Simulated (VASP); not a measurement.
# CrAuS2 (R-3m) in VASP: single point with PBEsol+U

Aim: the single point of CrAuS2 with PBEsol+U.

All numbers are computed with VASP 6.6.1; they aren't measurements. Logs are shortened: lines on timing, memory, paths and dates and some standing lists are left out, and cuts for length are marked.

### 1 The cell of the first run

It takes space group R-3m (No. 166, trigonal). Conventional cell: a = 3.541 Å, b = 3.541 Å, c = 21.324 Å, α = 90.00°, β = 90.00°, γ = 120.00°. Au (site symmetry -3m) has 2 S at 2.30 Å within 3.0 Å. Within 3.2 Å of Cr (site symmetry -3m) lie 6 S at 2.40 Å. Within 3.0 Å of S (site symmetry 3m) lie 1 Au at 2.30 Å and 3 Cr at 2.40 Å.

### 2 Single point, PBEsol+U

Contents of INCAR:

```
SYSTEM = CrAuS2
  PREC = Accurate
  ENCUT = 520
  EDIFF = 1E-6
  ISMEAR = 0
  SIGMA = 0.05
  LREAL = .False.
  LASPH = .True.
  NELM = 150
  ALGO = Normal
  ISIF = 2
  LWAVE = .False.
  LCHARG = .False.
  LMAXMIX = 4
  LDAU = .True.
  LDAUTYPE = 1
  LDAUL = -1 2 -1
  LDAUU = 0 2 0
  LDAUJ = 0 0.9 0
  LDAUPRINT = 1
  GGA = PS
  NBANDS = 26
```

Contents of KPOINTS:

```
regular mesh
0
Gamma
  6 6 6
  0 0 0
```

Contents of POSCAR:

```
CrAuS2
1.0
    1.7706211400      1.0222685900      7.1080342100
   -1.7706211400      1.0222685900      7.1080342100
    0.0000000000     -2.0445371800      7.1080342100
Au Cr S
1 1 2
Direct
    0.0000000000      0.0000000000      0.0000000000
    0.5000000000      0.5000000000      0.5000000000
    0.8923184600      0.8923184600      0.8923184600
    0.1076815400      0.1076815400      0.1076815400
```

Potentials or basis: VASP PAW PBE potentials, release 64 (Au, Cr_pv, S).

Command:

```
cat potpaw_PBE.64/Au/POTCAR potpaw_PBE.64/Cr_pv/POTCAR potpaw_PBE.64/S/POTCAR > POTCAR
mpirun -np 1 vasp_std > vasp.out
```

OUTCAR:

```text
SYSTEM = CrAuS2
   PREC = Accurate
   ENCUT = 520
   EDIFF = 1E-6
   ISMEAR = 0
   LREAL = .False.
   LASPH = .True.
   NELM = 150
   ISIF = 2
   GGA = PS

 ion  position               nearest neighbor table
   1  0.000  0.000  0.000-   3 2.30   4 2.30
   2  0.500  0.500  0.500-   4 2.40   3 2.40   4 2.40   4 2.40   3 2.40   3 2.40
   3  0.892  0.892  0.892-   1 2.30   2 2.40   2 2.40   2 2.40
   4  0.108  0.108  0.108-   1 2.30   2 2.40   2 2.40   2 2.40

  LATTYP: Found a trigonal (rhomboedric) cell.
 ALAT       =     7.3962343542
 COS(alpha) =     0.8853801179

  Lattice vectors:

 A1 = (   1.7706211400,   1.0222685900,   7.1080342100)
 A2 = (  -1.7706211400,   1.0222685900,   7.1080342100)
 A3 = (   0.0000000000,  -2.0445371800,   7.1080342100)

Analysis of symmetry for initial positions (statically):
=====================================================================
 Subroutine PRICEL returns:
 Original cell was already a primitive cell.

 Routine SETGRP: Setting up the symmetry group for a
 trigonal (rhombohedral) supercell.

 Subroutine GETGRP returns: Found 12 space group operations
 (whereof 12 operations were pure point group operations)
 out of a pool of 12 trial point group operations.

The static configuration has the point symmetry D_3d.

Analysis of symmetry for dynamics (positions and initial velocities):
=====================================================================
 Subroutine PRICEL returns:
 Original cell was already a primitive cell.

 Routine SETGRP: Setting up the symmetry group for a
 trigonal (rhombohedral) supercell.

 Subroutine GETGRP returns: Found 12 space group operations
 (whereof 12 operations were pure point group operations)
 out of a pool of 12 trial point group operations.

The dynamic configuration has the point symmetry D_3d.

 Subroutine INISYM returns: Found 12 space group operations
 (whereof 12 operations are pure point group operations),
 and found     1 'primitive' translations

----------------------------------------------------------------------------------------

                                     Primitive cell

  volume of cell :      77.1954

  direct lattice vectors                    reciprocal lattice vectors
     1.770621140  1.022268590  7.108034210     0.282386779  0.163036083  0.046895291
    -1.770621140  1.022268590  7.108034210    -0.282386779  0.163036083  0.046895291
     0.000000000 -2.044537180  7.108034210     0.000000000 -0.326072166  0.046895291

  length of vectors
     7.396234354  7.396234354  7.396234353     0.329427117  0.329427117  0.329427117

  position of ions in fractional coordinates (direct lattice)
     0.000000000  0.000000000  0.000000000
     0.500000000  0.500000000  0.500000000
     0.892318460  0.892318460  0.892318460
     0.107681540  0.107681540  0.107681540

  ion indices of the primitive-cell ions
   primitive index   ion index
                 1           1
                 2           2
                 3           3
                 4           4

----------------------------------------------------------------------------------------

 KPOINTS: regular mesh

Automatic generation of k-mesh.
 Grid dimensions read from file:
 generate k-points for:    6    6    6

 Generating k-lattice:

  Cartesian coordinates                     Fractional coordinates (reciprocal lattice)
     0.047064463  0.027172680  0.007815882     0.166666667  0.000000000  0.000000000
    -0.047064463  0.027172680  0.007815882     0.000000000  0.166666667  0.000000000
     0.000000000 -0.054345361  0.007815882     0.000000000  0.000000000  0.166666667

  Length of vectors
     0.054904520  0.054904520  0.054904520

  Shift w.r.t. Gamma in fractional coordinates (k-lattice)
     0.000000000  0.000000000  0.000000000

 Subroutine IBZKPT returns following result:
 ===========================================

 Found     32 irreducible k-points:

 Following reciprocal coordinates:
            Coordinates               Weight
  0.000000  0.000000  0.000000      1.000000
  0.166667  0.000000  0.000000      6.000000
  0.333333 -0.000000  0.000000      6.000000
  0.500000 -0.000000  0.000000      3.000000
  0.166667  0.166667  0.000000      6.000000
  0.333333  0.166667  0.000000     12.000000
[... 16 lines left out ...]
  0.500000  0.500000  0.166667      6.000000
 -0.333333  0.500000  0.166667     12.000000
 [... further k-points ...]
   k-points           NKPTS =     32   k-points in BZ     NKDIM =     32   number of bands    NBANDS=     26
   number of dos      NEDOS =    301   number of ions     NIONS =      4
   total plane-waves  NPLWV = 175616
   dimension x,y,z NGX =    56 NGY =   56 NGZ =   56
   dimension x,y,z NGXF=   112 NGYF=  112 NGZF=  112
   ions per type =               1   1   2
   NGX,Y,Z   is equivalent  to a cutoff of  12.59, 12.59, 12.59 a.u.
   NGXF,Y,Z  is equivalent  to a cutoff of  25.17, 25.17, 25.17 a.u.
 SYSTEM =  CrAuS2
   PREC   = accura    normal or accurate (medium, high low for compatibility)
   ISTART =      0    job   : 0-new  1-cont  2-samecut
   ICHARG =      2    charge: 1-file 2-atom 10-const
   ISPIN  =      1    spin polarized calculation?
   LNONCOLLINEAR =      F non collinear calculations
   LSORBIT =      F    spin-orbit coupling
   LASPH  =      T    aspherical Exc in radial PAW
   ENCUT  =  520.0 eV  38.22 Ry    6.18 a.u.  13.75 13.75 13.75*2*pi/ulx,y,z
   NELM   =    150;   NELMIN=  2; NELMDL= -5     # of ELM steps
   EDIFF  = 0.1E-05   stopping-criterion for ELM
   LREAL  =      F    real-space projection
   EDIFFG = 0.1E-04   stopping-criterion for IOM
   NSW    =      0    number of steps for IOM
   IBRION =     -1    ionic relax: 0-MD 1-quasi-New 2-CG
   NFREE  =      0    steps in history (QN), initial steepest desc. (CG)
   ISIF   =      2    stress and relaxation
   ISYM   =      2    0-nonsym 1-usesym 2-fastsym
   POTIM  = 0.5000    time-step for ionic-motion
   TEBEG  =    0.0;   TEEND  =   0.0 temperature during run
   PSTRESS=    0.0 pullay stress
   NELECT =      35.0000    total number of electrons
   NUPDOWN=      -1.0000    fix difference up-down
   EMIN   =  10.00;   EMAX   =-10.00  energy-range for DOS
   EFERMI =   0.00;   METHOD = LEGACY
   ISMEAR =     0;   SIGMA  =   0.05  broadening in eV -4-tet -1-fermi 0-gaus
   EFERMI_NEDOS =   21; number of points for ismear=-14 and -15
   IALGO  =     38    algorithm
   IMIX   =      4    mixing-type and parameters
     AMIX     =   0.40;   BMIX     =  1.00
     AMIX_MAG =   1.60;   BMIX_MAG =  1.00
  volume/ion in A,a.u.               =      19.30       130.24
  Fermi-wavevector in a.u.,A,eV,Ry     =   1.257671  2.376654 21.520829  1.581736
  Thomas-Fermi vector in A             =   2.391318
   LORBIT       =      0    0 simple, 1 ext, 2 COOP (PROOUT), +10 PAW based schemes
 LDA+U is selected, type is set to LDAUTYPE =  1
   angular momentum for each species LDAUL =    -1    2   -1
   U (eV)           for each species LDAUU =   0.0  2.0  0.0
   J (eV)           for each species LDAUJ =   0.0  0.9  0.0
   GGA     = PS    functional components
   LHFCALC =     F    Hartree Fock is set to
   AEXX    =    0.0000 exact exchange contribution
   IVDW    =     0    specifies the selected vdW correction
   LEPSILON=     F    determine dielectric tensor
   LRPA    =     F    only Hartree local field effects (RPA)
 non-spin polarized calculation
 Gauss-broadening in eV      SIGMA  =   0.05
  energy-cutoff  :      520.00
  volume of cell :       77.20
 maximum number of plane-waves:      2118
   NGX = 27   NGY = 27   NGZ = 27

atom =   2  type =  2  l = 2

 onsite density matrix

spin component  1

  0.4102 -0.0000 -0.0000  0.0556 -0.0000
 -0.0000  0.3900 -0.0000 -0.0000  0.0556
 -0.0000 -0.0000  0.4640  0.0000 -0.0000
  0.0556 -0.0000  0.0000  0.3900 -0.0000
 -0.0000  0.0556 -0.0000 -0.0000  0.4102

spin component  2

  0.4102 -0.0000 -0.0000  0.0556 -0.0000
 -0.0000  0.3900 -0.0000 -0.0000  0.0556
 -0.0000 -0.0000  0.4640  0.0000 -0.0000
  0.0556 -0.0000  0.0000  0.3900 -0.0000
 -0.0000  0.0556 -0.0000 -0.0000  0.4102

 occupancies and eigenvectors

  o =  0.3436  v =  0.0000 -0.7676  0.0000  0.0000  0.6410  0.0000  0.0000  0.0000  0.0000  0.0000      0.0000  0.0000  0.0000  0.0000  0.0000  0.0000  0.0000  0.0000  0.0000  0.0000
  o =  0.3436  v =  0.0000  0.0000  0.0000  0.0000  0.0000  0.0000 -0.7676  0.0000  0.0000  0.6410      0.0000  0.0000  0.0000  0.0000  0.0000  0.0000  0.0000  0.0000  0.0000  0.0000
  o =  0.3436  v =  0.0000  0.0000  0.0000  0.0000  0.0000  0.6410  0.0000  0.0000 -0.7676  0.0000      0.0000  0.0000  0.0000  0.0000  0.0000  0.0000  0.0000  0.0000  0.0000  0.0000
  o =  0.3436  v =  0.6410  0.0000  0.0000 -0.7676  0.0000  0.0000  0.0000  0.0000  0.0000  0.0000      0.0000  0.0000  0.0000  0.0000  0.0000  0.0000  0.0000  0.0000  0.0000  0.0000
  o =  0.4566  v =  0.0000  0.0000  0.0000  0.0000  0.0000  0.0000 -0.6410 -0.0000 -0.0000 -0.7676      0.0000  0.0000  0.0000  0.0000  0.0000  0.0000  0.0000  0.0000  0.0000  0.0000
  o =  0.4566  v =  0.0000 -0.6410 -0.0000 -0.0000 -0.7676  0.0000  0.0000  0.0000  0.0000  0.0000      0.0000  0.0000  0.0000  0.0000  0.0000  0.0000  0.0000  0.0000  0.0000  0.0000
  o =  0.4566  v = -0.7676  0.0000  0.0000 -0.6410  0.0000  0.0000  0.0000  0.0000  0.0000  0.0000      0.0000  0.0000  0.0000  0.0000  0.0000  0.0000  0.0000  0.0000  0.0000  0.0000
  o =  0.4566  v =  0.0000  0.0000  0.0000  0.0000  0.0000 -0.7676  0.0000  0.0000 -0.6410  0.0000      0.0000  0.0000  0.0000  0.0000  0.0000  0.0000  0.0000  0.0000  0.0000  0.0000
  o =  0.4640  v =  0.0000  0.0000 -1.0000 -0.0000  0.0000  0.0000  0.0000  0.0000  0.0000  0.0000      0.0000  0.0000  0.0000  0.0000  0.0000  0.0000  0.0000  0.0000  0.0000  0.0000
  o =  0.4640  v =  0.0000  0.0000  0.0000  0.0000  0.0000  0.0000  0.0000 -1.0000 -0.0000  0.0000      0.0000  0.0000  0.0000  0.0000  0.0000  0.0000  0.0000  0.0000  0.0000  0.0000

 number of electron      34.9999995 magnetization

 Free energy of the ion-electron system (eV)
  ---------------------------------------------------
  ext. energy  EPLUGINS =         0.00000000
  ---------------------------------------------------
  free energy    TOTEN  =       -22.38844748 eV

  energy without entropy =      -22.37417118  energy(sigma->0) =      -22.38130933

 E-fermi :   5.5599     XC(G=0): -10.6262

 val. band max:        5.5529569088   @ k =   0.3333   0.1667   0.1667
 cond. band min:       5.5618221775   @ k =  -0.3333   0.1667   0.0000
 fundamental gap:      0.0088652687
 Fermi energy:         5.5599319546

 k-point     1 :       0.0000    0.0000    0.0000
  band No.  band energies     occupation
      1     -37.7157      2.00000
      2     -37.7157      2.00000
      3     -37.6043      2.00000
      4      -9.0978      2.00000
      5      -7.4095      2.00000
      6      -2.0834      2.00000
[... 18 lines left out ...]
     25      12.8636      0.00000
     26      13.5600      0.00000

 k-point     2 :       0.1667    0.0000    0.0000
  band No.  band energies     occupation
      1     -37.7224      2.00000
      2     -37.7173      2.00000
      3     -37.6033      2.00000
      4      -8.8435      2.00000
      5      -7.3473      2.00000
      6      -1.8592      2.00000
[... 18 lines left out ...]
     25      12.9089      0.00000
     26      13.7892      0.00000

 k-point     3 :       0.3333   -0.0000    0.0000
  band No.  band energies     occupation
      1     -37.7357      2.00000
      2     -37.7205      2.00000
      3     -37.6012      2.00000
      4      -8.2277      2.00000
      5      -7.2582      2.00000
      6      -1.3755      2.00000
[... 572 lines left out ...]
 k-point    23 :       0.5000    0.5000    0.1667
  band No.  band energies     occupation
      1     -37.7357      2.00000
      2     -37.7205      2.00000
      3     -37.6012      2.00000
      4      -8.0180      2.00000
      5      -7.5610      2.00000
      6      -0.8533      2.00000
[... 18 lines left out ...]
     25      12.3982      0.00000
     26      12.5814      0.00000

 k-point    24 :      -0.3333    0.5000    0.1667
  band No.  band energies     occupation
      1     -37.7389      2.00000
      2     -37.7256      2.00000
      3     -37.6002      2.00000
      4      -7.6421      2.00000
      5      -7.4890      2.00000
      6      -0.8912      2.00000
[... 18 lines left out ...]
     25      12.5260      0.00000
     26      12.9626      0.00000

 [... further k-points ...]

------------------------ aborting loop because EDIFF is reached ----------------------------------------

  FORCE on cell =-STRESS in cart. coord.  units (eV):
  Direction    XX          YY          ZZ          XY          YZ          ZX
  --------------------------------------------------------------------------------------
  -------------------------------------------------------------------------------------
  Total       -5.8963344     -5.8963344     -1.6853280      0.0000000      0.0000000      0.0000000
  in kB     -122.3774133   -122.3774129    -34.9786948      0.0000000      0.0000000      0.0000000
  external PRESSURE =     -93.2445070 kB  Pullay stress =       0.0000000 kB

 VOLUME and BASIS-vectors are now :
 -----------------------------------------------------------------------------
  energy-cutoff  :      520.00
  volume of cell :       77.20
      direct lattice vectors                 reciprocal lattice vectors
     1.770621140  1.022268590  7.108034210     0.282386779  0.163036083  0.046895291
    -1.770621140  1.022268590  7.108034210    -0.282386779  0.163036083  0.046895291
     0.000000000 -2.044537180  7.108034210     0.000000000 -0.326072166  0.046895291

 POSITION                                       TOTAL-FORCE (eV/Angst)
 -----------------------------------------------------------------------------------
      0.00000      0.00000      0.00000         0.000000      0.000000      0.000000
      0.00000      0.00000     10.66205        -0.000000     -0.000000     -0.000000
      0.00000      0.00000     19.02789         0.000000      0.000000     -0.237397
      0.00000      0.00000      2.29621         0.000000      0.000000      0.237397
 -----------------------------------------------------------------------------------
    total drift:                               -0.000000     -0.000000      0.000000

  FREE ENERGIE OF THE ION-ELECTRON SYSTEM (eV)
  ---------------------------------------------------
  free  energy   TOTEN  =       -22.3884474840 eV

  energy  without entropy=      -22.3741711793  energy(sigma->0) =      -22.38130933
```

Wall time 2.7 min (1 thread of Intel Xeon 8481C, shared host); peak memory 0.45 GiB.

What came out:

```yaml
Free_energy: -22.3884 eV
Pressure: -9.3 GPa
Largest_force: 0.237 eV/Å
Band_gap_on_the_k_mesh: zero (an odd number of electrons rules out a gap without spin polarisation)
```

Forces on the atoms (eV/Å):
```
Au   0.000  0.000  0.000
Cr   0.000  0.000  0.000
S    0.000  0.000 -0.237
S    0.000  0.000  0.237
```

Stress tensor (GPa, compression positive):
```
-12.24   0.00   0.00
  0.00 -12.24   0.00
  0.00   0.00  -3.50
```

Levels at points of the mesh, in eV from the Fermi level:
```csv
k point,band 15,band 16,band 17,band 18,band 19,band 20
"(0.00, 0.00, 0.00)",-1.08,-1.08,-0.81,-0.56,-0.56,2.74
"(0.50, 0.00, 0.00)",-1.79,-1.12,-0.71,-0.05,0.14,1.67
"(0.50, 0.50, 0.00)",-2.33,-1.61,-0.48,-0.05,0.14,1.74
"(0.50, 0.50, 0.50)",-0.58,-0.58,-0.34,-0.34,0.12,2.28
```

Eigenvalues of the final occupation matrices:
| site | spin | trace | eigenvalues |
| --- | --- | --- | --- |
| site 2 d | 1 | 2.06 | 0.34 0.34 0.46 0.46 0.46 |
| site 2 d | 2 | 2.06 | 0.34 0.34 0.46 0.46 0.46 |

Caveat: the stress differs along the axes, from -12 to -3 GPa; the PAW data sets were made with another functional, which shifts forces and pressure a little; spin-orbit coupling is left out, which moves the levels of the heavy elements; an odd number of electrons without spin polarisation forces a metal; a magnetic or distorted state may lie lower; the run has no spin polarisation; U without spin polarisation on a metal has little footing.
